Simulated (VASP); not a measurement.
# O (Fmmm) in VASP: further runs, part 2 of 2

VASP 6.6.1. The steps go on from the part before.

**3. Single point, PBEsol**

File INCAR:

```
PREC = Accurate ; ENCUT = 520
EDIFF = 1E-6 ; ISMEAR = 0
SIGMA = 0.15 ; LREAL = F
LASPH = T ; NELM = 100
ALGO = Normal ; ISIF = 2
LWAVE = F ; LCHARG = F
GGA = PS ; NBANDS = 13
```

File KPOINTS:

```
Automatic mesh
0
Gamma
  22 22 22
```

File POSCAR:

```
O
1.0
    0.0000000000      2.0416454492      3.5642796416
    1.4321209697      0.0000000000      3.5642796416
    1.4321209697      2.0416454492      0.0000000000
O
2
Direct
    0.0871000000      0.0871000000      0.9129000000
    0.9129000000      0.9129000000      0.0871000000
```

Potentials or basis: VASP PAW PBE potentials, release 64 (O).

Launch:

```console
$ cat potpaw_PBE.64/O/POTCAR > POTCAR
$ mpirun -np 1 vasp_std > vasp.out
```

OUTCAR:

```text
PREC = Accurate
   ENCUT = 520
   EDIFF = 1E-6
   ISMEAR = 0
   LREAL = F
   LASPH = T
   NELM = 100
   ISIF = 2
   GGA = PS

 ion  position               nearest neighbor table
   1  0.087  0.087  0.913-   2 1.24
   2  0.913  0.913  0.087-   1 1.24

  LATTYP: Found a face centered orthorhombic cell.
 ALAT       =     2.8642419394
 B/A-ratio  =     1.4256096324
 C/A-ratio  =     2.4888118511

  Lattice vectors:

 A1 = (   0.0000000000,   2.0416454492,   3.5642796416)
 A2 = (   1.4321209697,   0.0000000000,   3.5642796416)
 A3 = (   1.4321209697,   2.0416454492,   0.0000000000)

Analysis of symmetry for initial positions (statically):
=====================================================================
 Subroutine PRICEL returns:
 Original cell was already a primitive cell.

 Routine SETGRP: Setting up the symmetry group for a
 face centered orthorhombic supercell.

 Subroutine GETGRP returns: Found  8 space group operations
 (whereof  8 operations were pure point group operations)
 out of a pool of  8 trial point group operations.

The static configuration has the point symmetry D_2h.
[... 172 lines left out ...]
      3      -7.9867      2.00000
      4      -4.1894      2.00000
      5      -3.7615      2.00000
      6       1.6947      0.00000
      7       2.2137      0.00000
      8      10.8463      0.00000
      9      11.0419      0.00000
     10      15.3939      0.00000
     11      20.1238      0.00000
     12      22.7397      0.00000
     13      27.2917      0.00000
[... 354 lines left out ...]
  band No.  band energies     occupation
      1     -25.0988      2.00000
      2     -12.9790      2.00000
      3      -7.7870      2.00000
      4      -6.1511      2.00000
      5      -4.2088      2.00000
      6      -0.8478      2.00000
      7       1.9148      0.00000
      8       9.7532      0.00000
      9      15.6816      0.00000
     10      16.6137      0.00000
     11      18.0204      0.00000
     12      19.5543      0.00000
     13      25.1413      0.00000

 [... further k-points ...]

------------------------ aborting loop because EDIFF is reached ----------------------------------------

  FORCE on cell =-STRESS in cart. coord.  units (eV):
  Direction    XX          YY          ZZ          XY          YZ          ZX
  --------------------------------------------------------------------------------------
  -------------------------------------------------------------------------------------
  Total       -0.5128214     -0.9456193     -1.0243458      0.0000000      0.0000000      0.0000000
  in kB      -39.4198490    -72.6884014    -78.7399953      0.0000000      0.0000000      0.0000000
  external PRESSURE =     -63.6160819 kB  Pullay stress =       0.0000000 kB

 VOLUME and BASIS-vectors are now :
 -----------------------------------------------------------------------------
  energy-cutoff  :      520.00
  volume of cell :       20.84
      direct lattice vectors                 reciprocal lattice vectors
     0.000000000  2.041645449  3.564279642    -0.349132518  0.244900504  0.140280800
     1.432120970  0.000000000  3.564279642     0.349132518 -0.244900504  0.140280800
     1.432120970  2.041645449  0.000000000     0.349132518  0.244900504 -0.140280800

 POSITION                                       TOTAL-FORCE (eV/Angst)
 -----------------------------------------------------------------------------------
      1.43212      2.04165      0.62090         0.000000      0.000000     -1.319246
      1.43212      2.04165      6.50766         0.000000      0.000000      1.319246
 -----------------------------------------------------------------------------------
    total drift:                                0.000000      0.000000      0.000000

  FREE ENERGIE OF THE ION-ELECTRON SYSTEM (eV)
  ---------------------------------------------------
  free  energy   TOTEN  =       -10.1668503072 eV

  energy  without entropy=      -10.1532080579  energy(sigma->0) =      -10.16002918
```

stdout:

```text
POSCAR found type information on POSCAR O
 POSCAR found :  1 types and       2 ions
 scaLAPACK will be used
 -----------------------------------------------------------------------------
|                                                                             |
|                                                                             |
|     You enforced a specific xc type in the INCAR file but a different       |
|     I HOPE YOU KNOW WHAT YOU ARE DOING!                                     |
|                                                                             |
 -----------------------------------------------------------------------------

 LDA part: xc-table for (Slater+PW92), standard interpolation
 POSCAR, INCAR and KPOINTS ok, starting setup
 FFT: planning ... GRIDC
 FFT: planning ... GRID_SOFT
 FFT: planning ... GRID
 WAVECAR not read
 entering main loop
```

Wall time 2.1 min (1 thread of Intel Xeon 6975P-C (Granite Rapids), shared host); peak memory 0.4 GiB.

Results:

| Item | Value |
| --- | --- |
| Free energy | -10.1669 eV |
| Pressure | -6.4 GPa |
| Largest force | 1.319 eV/Å |
| Band gap on the k mesh | zero (bands 6 and 7 overlap by 1.94 eV) |

Forces in eV/Å, atoms in the order of the input:
```
O    0.000  0.000 -1.319
O    0.000  0.000  1.319
```

Stress tensor (GPa, compression positive):
```
-3.94  0.00  0.00
 0.00 -7.27  0.00
 0.00  0.00 -7.87
```

Levels at points of the mesh, in eV from the Fermi level:
```csv
k point,band 2,band 3,band 4,band 5,band 6,band 7,band 8,band 9,band 10,band 11
"(0.00, 0.00, 0.00)",-14.29,-8.83,-5.03,-4.61,0.85,1.37,10.00,10.20,14.55,19.28
"(0.50, 0.00, 0.00)",-13.82,-8.62,-7.01,-5.05,-1.68,1.07,8.89,14.89,15.74,17.19
"(0.50, 0.50, 0.00)",-15.42,-6.72,-5.19,-4.63,1.18,1.42,6.59,10.28,14.24,20.63
"(0.50, 0.00, 0.50)",-13.01,-8.66,-7.07,-6.41,-1.19,-0.34,10.10,12.44,14.55,19.28
"(0.00, 0.50, 0.50)",-13.58,-8.33,-6.63,-6.02,-2.13,0.20,8.81,12.08,16.71,18.62
```

Caveat: the standard files for N, O and F lose accuracy on very short bonds; spin is off for a triplet molecule; the cell stands under tension; this functional lacks dispersion, which holds the molecules together, so the pressure and a relaxed volume are unreliable; the PAW data sets were made with another functional, which shifts forces and pressure a little.

**4. Single point, PBEsol**

File INCAR:

```
ALGO = Normal ; EDIFF = 1E-7
ENCUT = 520 ; GGA = PS
ISIF = 2 ; ISMEAR = 0
LASPH = T ; LCHARG = T
LELF = T ; LREAL = F
LVHAR = T ; LWAVE = F
NBANDS = 13 ; NELM = 100
PREC = Accurate ; SIGMA = 0.15
```

File KPOINTS:

```
k-points
0
Gamma
  22 22 22
```

File POSCAR:

```
O
1.0
    0.0000000000      2.2248713905      3.0013911460
    1.5606455933      0.0000000000      3.0013911460
    1.5606455933      2.2248713905      0.0000000000
O
2
Direct
    0.0871000000      0.0871000000      0.9129000000
    0.9129000000      0.9129000000      0.0871000000
```

Launch:

```console
$ cat potpaw_PBE.64/O/POTCAR > POTCAR
$ mpirun -np 1 vasp_std > vasp.out
```

Run time: 2.8 min. Hardware: 1 thread of Intel Xeon 6975P-C (Granite Rapids), shared host; peak memory 0.4 GiB.

The run converged. Its results:

- Free energy: -7.9294 eV
- Pressure: 70.9 GPa
- Largest force: 26.824 eV/Å
- Band gap on the k mesh: zero (bands 6 and 7 overlap by 1.52 eV)

Forces on the atoms (eV/Å):
```
O     0.000   0.000  26.824
O     0.000   0.000 -26.824
```

Stress tensor (GPa, compression positive):
```
 -2.15   0.00   0.00
  0.00 -10.68   0.00
  0.00   0.00 225.65
```

Levels at points of the mesh, in eV from the Fermi level:
| k point | band 4 | band 5 | band 6 | band 7 | band 8 | band 9 |
| --- | --- | --- | --- | --- | --- | --- |
| (0.00, 0.00, 0.00) | -9.75 | -9.64 | 0.08 | 0.85 | 7.40 | 14.17 |
| (0.50, 0.00, 0.00) | -9.88 | -9.39 | -1.03 | 0.69 | 10.73 | 11.50 |
| (0.50, 0.50, 0.00) | -9.67 | -8.35 | 0.95 | 1.22 | 6.75 | 10.33 |
| (0.50, 0.00, 0.50) | -10.49 | -9.80 | -0.87 | -0.18 | 10.32 | 11.22 |
| (0.00, 0.50, 0.50) | -10.96 | -8.02 | -2.22 | 0.68 | 9.24 | 13.99 |

Caveat: the standard files for N, O and F lose accuracy on very short bonds; spin is off for a triplet molecule; the stress differs along the axes, from -11 to 226 GPa; this functional lacks dispersion, which holds the molecules together, so the pressure and a relaxed volume are unreliable; the PAW data sets were made with another functional, which shifts forces and pressure a little.

**5. Overview**

```csv
cell,gap on the mesh (eV),pressure (GPa),largest force (eV/Å)
"a = 3.835, b = 3.510, c = 2.647 Å, angles 75.6, 62.4, 42.0°, 2 atoms",none,39.1,14.53
"a = 4.108, b = 3.841, c = 2.494 Å, angles 77.6, 66.0, 36.4°, 2 atoms",none,-6.4,1.32
"a = 3.736, b = 3.383, c = 2.718 Å, angles 74.6, 60.8, 44.5°, 2 atoms",none,70.9,26.82
```

Alike in all rows: task single point; level PBEsol; potentials or basis VASP PAW PBE potentials, release 64 (O); no spin polarisation; k mesh 22 × 22 × 22; cutoff (eV) 520; smearing gaussian 0.15 eV.

Caveats: the standard files for N, O and F lose accuracy on very short bonds; spin is off for a triplet molecule; this functional lacks dispersion, which holds the molecules together, so the pressure and a relaxed volume are unreliable; the PAW data sets were made with another functional, which shifts forces and pressure a little; the stress differs along the axes, from -11 to 133 GPa (at least some runs); the cell stands under tension (at least some runs); the stress differs along the axes, from -11 to 226 GPa (at least some runs).

Total energies depend on the potentials used, so only differences within one code and one set of settings carry meaning.
